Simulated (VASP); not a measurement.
# LiZn (Fd-3m) in VASP: further runs

LiZn is run at these levels: r2SCAN; tasks: single point, relaxation of cell and atoms.

All numbers are computed with VASP 6.6.1; they aren't measurements. Logs are shortened: lines on timing, memory, paths and dates and some standing lists are left out, and cuts for length are marked.

### 1 The cell of the first run

The structure is cubic, space group Fd-3m (No. 227). The conventional cell has a = 6.094 Å, b = 6.094 Å, c = 6.094 Å, α = 90.00°, β = 90.00°, γ = 90.00°. Within 3.5 Å of Zn (site symmetry -43m) lie 4 Zn at 2.64 Å and 10 Li at 2.64 to 3.05 Å. Within 3.5 Å of Li (site symmetry -43m) lie 10 Zn at 2.64 to 3.05 Å and 4 Li at 2.64 Å.

### 2 Single point, r2SCAN

The input, POSCAR:

```
LiZn
1.0
    0.0000000000      3.0472069087      3.0472069087
    3.0472069087      0.0000000000      3.0472069087
    3.0472069087      3.0472069087      0.0000000000
Zn Li
2 2
Direct
    0.5000000000      0.5000000000      0.5000000000
    0.7500000000      0.7500000000      0.7500000000
    0.0000000000      0.0000000000      0.0000000000
    0.2500000000      0.2500000000      0.2500000000
```

The input, INCAR.step1:

```
  ALGO = Normal
  EDIFF = 1E-4
  ENCUT = 520
  GGA = PE
  ISMEAR = -1
  LASPH = True
  LCHARG = False
  LREAL = False
  LWAVE = True
  NBANDS = 23
  NELM = 100
  PREC = Accurate
  SIGMA = 0.1
```

The input, INCAR.step2:

```
  ALGO = Normal
  EDIFF = 1E-6
  ENCUT = 520
  ISIF = 2
  ISMEAR = -1
  ISTART = 1
  LASPH = True
  LCHARG = False
  LMIXTAU = True
  LREAL = False
  LWAVE = False
  METAGGA = R2SCAN
  NBANDS = 23
  NELM = 100
  PREC = Accurate
  SIGMA = 0.1
```

The input, KPOINTS:

```
k-points
0
Gamma
  9 9 9
```

Potentials or basis: VASP PAW PBE potentials, release 64 (Zn, Li_sv).

Started as:

```console
cat potpaw_PBE.64/Zn/POTCAR potpaw_PBE.64/Li_sv/POTCAR > POTCAR
cp INCAR.step1 INCAR
mpirun -np 1 vasp_std > vasp.out
cp INCAR.step2 INCAR
mpirun -np 1 vasp_std > vasp.out
```

OUTCAR:

```text
EDIFF = 1E-6
   ENCUT = 520
   ISIF = 2
   ISMEAR = -1
   ISTART = 1
   LASPH = True
   LREAL = False
   METAGGA = R2SCAN
   NELM = 100
   PREC = Accurate

 ion  position               nearest neighbor table
   1  0.500  0.500  0.500-   4 2.64   2 2.64   4 2.64   2 2.64   4 2.64   4 2.64   2 2.64   2 2.64

   2  0.750  0.750  0.750-   1 2.64   1 2.64   3 2.64   3 2.64   1 2.64   1 2.64   3 2.64   3 2.64

   3  0.000  0.000  0.000-   2 2.64   2 2.64   2 2.64   2 2.64
   4  0.250  0.250  0.250-   1 2.64   1 2.64   1 2.64   1 2.64

  LATTYP: Found a face centered cubic cell.
 ALAT       =     6.0944138174

  Lattice vectors:

 A1 = (   0.0000000000,   3.0472069087,   3.0472069087)
 A2 = (   3.0472069087,   0.0000000000,   3.0472069087)
 A3 = (   3.0472069087,   3.0472069087,   0.0000000000)

Analysis of symmetry for initial positions (statically):
=====================================================================
 Subroutine PRICEL returns:
 Original cell was already a primitive cell.

 Routine SETGRP: Setting up the symmetry group for a
 face centered cubic supercell.

 Subroutine GETGRP returns: Found 48 space group operations
 (whereof 24 operations were pure point group operations)
 out of a pool of 48 trial point group operations.

The static configuration has the point symmetry T_d .
 The point group associated with its full space group is O_h .

Analysis of symmetry for dynamics (positions and initial velocities):
=====================================================================
 Subroutine PRICEL returns:
 Original cell was already a primitive cell.

 Routine SETGRP: Setting up the symmetry group for a
 face centered cubic supercell.

 Subroutine GETGRP returns: Found 48 space group operations
 (whereof 24 operations were pure point group operations)
 out of a pool of 48 trial point group operations.

The dynamic configuration has the point symmetry T_d .
 The point group associated with its full space group is O_h .

 Subroutine INISYM returns: Found 48 space group operations
 (whereof 24 operations are pure point group operations),
 and found     1 'primitive' translations

----------------------------------------------------------------------------------------

                                     Primitive cell

  volume of cell :      56.5895

[... 88 lines left out ...]
   LSORBIT =      F    spin-orbit coupling
   LASPH  =      T    aspherical Exc in radial PAW
   ENCUT  =  520.0 eV  38.22 Ry    6.18 a.u.   8.01  8.01  8.01*2*pi/ulx,y,z
   NELM   =    100;   NELMIN=  2; NELMDL=  0     # of ELM steps
   EDIFF  = 0.1E-05   stopping-criterion for ELM
   LREAL  =      F    real-space projection
   EDIFFG = 0.1E-04   stopping-criterion for IOM
   NSW    =      0    number of steps for IOM
   IBRION =     -1    ionic relax: 0-MD 1-quasi-New 2-CG
   NFREE  =      0    steps in history (QN), initial steepest desc. (CG)
   ISIF   =      2    stress and relaxation
   ISYM   =      2    0-nonsym 1-usesym 2-fastsym
   POTIM  = 0.5000    time-step for ionic-motion
   TEBEG  =    0.0;   TEEND  =   0.0 temperature during run
   PSTRESS=    0.0 pullay stress
   NELECT =      30.0000    total number of electrons
   NUPDOWN=      -1.0000    fix difference up-down
   EMIN   =  10.00;   EMAX   =-10.00  energy-range for DOS
   EFERMI =   0.00;   METHOD = LEGACY
   ISMEAR =    -1;   SIGMA  =   0.10  broadening in eV -4-tet -1-fermi 0-gaus
   EFERMI_NEDOS =   21; number of points for ismear=-14 and -15
   IALGO  =     38    algorithm
   IMIX   =      4    mixing-type and parameters
     AMIX     =   0.40;   BMIX     =  1.00
     AMIX_MAG =   1.60;   BMIX_MAG =  1.00
  volume/ion in A,a.u.               =      14.15        95.47
  Fermi-wavevector in a.u.,A,eV,Ry     =   1.324962  2.503814 23.885345  1.755523
  Thomas-Fermi vector in A             =   2.454458
   LORBIT       =      0    0 simple, 1 ext, 2 COOP (PROOUT), +10 PAW based schemes
   METAGGA = R2SCAN    functional components
   LHFCALC =     F    Hartree Fock is set to
   AEXX    =    0.0000 exact exchange contribution
   IVDW    =     0    specifies the selected vdW correction
   LEPSILON=     F    determine dielectric tensor
   LRPA    =     F    only Hartree local field effects (RPA)
 non-spin polarized calculation
  energy-cutoff  :      520.00
  volume of cell :       56.59
 maximum number of plane-waves:      1544
   NGX = 17   NGY = 17   NGZ = 17

 number of electron      30.0000018 magnetization

 Free energy of the ion-electron system (eV)
  ---------------------------------------------------
  ext. energy  EPLUGINS =         0.00000000
  ---------------------------------------------------
  free energy    TOTEN  =       -23.48635486 eV

  energy without entropy =      -23.45404869  energy(sigma->0) =      -23.47020178

 E-fermi :   2.1632     XC(G=0): -10.8113

 val. band max:        2.1285716322   @ k =   0.3333   0.2222   0.1111
 cond. band min:       2.1705077250   @ k =   0.4444   0.2222   0.0000
 fundamental gap:      0.0419360928
 Fermi energy:         2.1632466594

 k-point     1 :       0.0000    0.0000    0.0000
  band No.  band energies     occupation
      1     -45.3591      2.00000
      2     -45.2996      2.00000
      3      -6.0565      2.00000
      4      -5.4431      2.00000
      5      -5.4431      2.00000
      6      -5.4431      2.00000
[... 613 lines left out ...]
     22      14.6825      0.00000
     23      15.1716      0.00000

 [... further k-points ...]

------------------------ aborting loop because EDIFF is reached ----------------------------------------

  FORCE on cell =-STRESS in cart. coord.  units (eV):
  Direction    XX          YY          ZZ          XY          YZ          ZX
  --------------------------------------------------------------------------------------
  -------------------------------------------------------------------------------------
  Total       -0.0816689     -0.0816689     -0.0816689     -0.0000000      0.0000000      0.0000000
  in kB       -2.3122316     -2.3122316     -2.3122316     -0.0000000      0.0000000      0.0000000
  external PRESSURE =      -2.3122316 kB  Pullay stress =       0.0000000 kB

 VOLUME and BASIS-vectors are now :
 -----------------------------------------------------------------------------
  energy-cutoff  :      520.00
  volume of cell :       56.59
      direct lattice vectors                 reciprocal lattice vectors
     0.000000000  3.047206909  3.047206909    -0.164084690  0.164084690  0.164084690
     3.047206909  0.000000000  3.047206909     0.164084690 -0.164084690  0.164084690
     3.047206909  3.047206909  0.000000000     0.164084690  0.164084690 -0.164084690

 POSITION                                       TOTAL-FORCE (eV/Angst)
 -----------------------------------------------------------------------------------
      3.04721      3.04721      3.04721         0.000000      0.000000      0.000000
      4.57081      4.57081      4.57081        -0.000000     -0.000000     -0.000000
      0.00000      0.00000      0.00000         0.000000      0.000000      0.000000
      1.52360      1.52360      1.52360        -0.000000     -0.000000      0.000000
 -----------------------------------------------------------------------------------
    total drift:                                0.000000     -0.000000      0.000000

  FREE ENERGIE OF THE ION-ELECTRON SYSTEM (eV)
  ---------------------------------------------------
  free  energy   TOTEN  =       -23.4863548616 eV

  energy  without entropy=      -23.4540486917  energy(sigma->0) =      -23.47020178
```

OUTCAR.step1:

```text
EDIFF = 1E-4
   ENCUT = 520
   GGA = PE
   ISMEAR = -1
   LASPH = True
   LREAL = False
[... 854 lines left out ...]
      4.57081      4.57081      4.57081        -0.000000     -0.000000     -0.000000
      0.00000      0.00000      0.00000        -0.000000      0.000000      0.000000
      1.52360      1.52360      1.52360         0.000000      0.000000     -0.000000
 -----------------------------------------------------------------------------------
    total drift:                                0.000000     -0.000000      0.000000

  FREE ENERGIE OF THE ION-ELECTRON SYSTEM (eV)
  ---------------------------------------------------
  free  energy   TOTEN  =        -6.9287411738 eV

  energy  without entropy=       -6.8945031482  energy(sigma->0) =       -6.91162216
```

OSZICAR.step1:

```text
N       E                     dE             d eps       ncg     rms          rms(c)
DAV:   1     0.154253111526E+03    0.15425E+03   -0.13600E+04  1610   0.171E+03
DAV:   2     0.430459891707E+01   -0.14995E+03   -0.14414E+03  1652   0.329E+02
DAV:   3    -0.697787387991E+01   -0.11282E+02   -0.11098E+02  2608   0.802E+01
DAV:   4    -0.756615124666E+01   -0.58828E+00   -0.58382E+00  2057   0.136E+01
DAV:   5    -0.757174475172E+01   -0.55935E-02   -0.55930E-02  2081   0.169E+00    0.423E+00
DAV:   6    -0.698984779090E+01    0.58190E+00   -0.30007E+00  2023   0.295E+01    0.286E+00
DAV:   7    -0.694384934722E+01    0.45998E-01   -0.23932E-01  1937   0.704E+00    0.107E+00
DAV:   8    -0.692931582544E+01    0.14534E-01   -0.16978E-02  1911   0.113E+00    0.171E-01
DAV:   9    -0.692877577885E+01    0.54005E-03   -0.17499E-03  2563   0.466E-01    0.588E-02
DAV:  10    -0.692874117376E+01    0.34605E-04   -0.23165E-04  1782   0.103E-01
   1 F= -.69287412E+01 E0= -.69116222E+01  d E =-.342380E-01
```

It took 2.1 min on 1 thread of Intel Xeon Platinum 8488C (Sapphire Rapids), shared host; peak memory 0.2 GiB.

What came out:

```yaml
Free_energy: -23.4864 eV
Band_gap_on_the_k_mesh: zero (bands 15 and 16 overlap by 4.93 eV)
```

Levels at points of the mesh, in eV from the Fermi level:
| k point | band 12 | band 13 | band 14 | band 15 | band 16 | band 17 | band 18 | band 19 |
| --- | --- | --- | --- | --- | --- | --- | --- | --- |
| (0.00, 0.00, 0.00) | -6.95 | -6.95 | 3.72 | 3.72 | 3.72 | 3.87 | 3.87 | 3.87 |

Caveat: the cutoff is under 1.25 times the usual one of these potentials, so pressure, stress and relaxed cells hold a basis-set (Pulay) error; the PAW data sets were made with another functional, which shifts forces and pressure a little.

### 3 Relaxation of cell and atoms, r2SCAN

This run uses another cell than the first one, of 14.88 Å³/atom.

The input, POSCAR:

```
LiZn
1.0
    0.0000000000      3.0988630000      3.0988630000
    3.0988630000      0.0000000000      3.0988630000
    3.0988630000      3.0988630000      0.0000000000
Zn Li
2 2
Direct
    0.5000000000      0.5000000000      0.5000000000
    0.7500000000      0.7500000000      0.7500000000
    0.0000000000      0.0000000000      0.0000000000
    0.2500000000      0.2500000000      0.2500000000
```

The input, INCAR.step1:

```
PREC     = Accurate       # precision mode
ENCUT    = 600            # plane-wave cutoff, eV
ISMEAR   = -1             # smearing method
SIGMA    = 0.1            # smearing width, eV
LREAL    = F              # projectors in reciprocal space
LASPH    = T              # aspherical terms in the spheres
NELM     = 100            # most SCF steps
GGA      = PE             # functional
ALGO     = Normal         # electronic algorithm
EDIFF    = 1E-4           # SCF threshold, eV
LWAVE    = T              # write WAVECAR
LCHARG   = F              # write CHGCAR
```

The input, INCAR.step2:

```
PREC     = Accurate       # precision mode
ENCUT    = 600            # plane-wave cutoff, eV
EDIFF    = 1E-7           # SCF threshold, eV
ISMEAR   = -1             # smearing method
SIGMA    = 0.1            # smearing width, eV
LREAL    = F              # projectors in reciprocal space
LASPH    = T              # aspherical terms in the spheres
NELM     = 100            # most SCF steps
ALGO     = Normal         # electronic algorithm
ISIF     = 3              # what is computed and relaxed
LWAVE    = F              # write WAVECAR
LCHARG   = F              # write CHGCAR
METAGGA  = R2SCAN         # meta-GGA
LMIXTAU  = T            
IBRION   = 2              # ionic algorithm
NSW      = 100            # ionic steps
EDIFFG   = -0.01          # ionic threshold
ISTART   = 1
```

The input, KPOINTS:

```
Automatic mesh
0
Gamma
  9 9 9
```

Potentials or basis: VASP PAW PBE potentials, release 64 (Zn, Li_sv).

Started as:

```console
cat potpaw_PBE.64/Zn/POTCAR potpaw_PBE.64/Li_sv/POTCAR > POTCAR
cp INCAR.step1 INCAR
mpirun -np 1 vasp_std > vasp.out
cp INCAR.step2 INCAR
mpirun -np 1 vasp_std > vasp.out
```

Wall time 13 min (1 thread of Intel Xeon Platinum 8488C (Sapphire Rapids), shared host); peak memory 0.25 GiB.

Results (log left out):

```yaml
Free_energy: -23.4934 eV
Relaxed_volume: 14.03 Å³/atom
Relaxed_cell: a = 4.297 Å, b = 4.297 Å, c = 4.297 Å, α = 60.00°, β = 60.00°, γ = 60.00°
Space_group_after_relaxing_to_0.1_Å: Fd-3m (No. 227)
Energy_gained_by_relaxing: 6.9 meV/atom
Ionic_steps: 4
Pressure_after_relaxing: 0.0 GPa
Band_gap_on_the_k_mesh: zero (bands 15 and 16 overlap by 4.96 eV)
```

Step by step:
| step | energy change (eV) | largest force (eV/Å) | pressure (GPa) | volume (Å³) |
| --- | --- | --- | --- | --- |
| 1 | 0.0000 | 0.0000 | -2.45 | 59.52 |
| 2 | -0.0218 | 0.0000 | -1.32 | 57.58 |
| 3 | -0.0265 | 0.0000 | 0.56 | 55.51 |
| 4 | -0.0277 | 0.0000 | -0.05 | 56.11 |

Final structure:
```yaml
crystal:
  lattice:
    - [0.00000, 3.03854, 3.03854]
    - [3.03854, 0.00000, 3.03854]
    - [3.03854, 3.03854, 0.00000]
  atoms:
    - { symbol: Zn, position: [0.50000, 0.50000, 0.50000] }
    - { symbol: Zn, position: [0.75000, 0.75000, 0.75000] }
    - { symbol: Li, position: [0.00000, 0.00000, 0.00000] }
    - { symbol: Li, position: [0.25000, 0.25000, 0.25000] }
```

Levels at points of the mesh, in eV from the Fermi level:
```
           k point  band 13  band 14  band 15  band 16  band 17  band 18
(0.00, 0.00, 0.00)    -6.95     3.74     3.74     3.74     3.89     3.89
```

Caveat: the cutoff is under 1.25 times the usual one of these potentials, so pressure, stress and relaxed cells hold a basis-set (Pulay) error; the PAW data sets were made with another functional, which shifts forces and pressure a little.
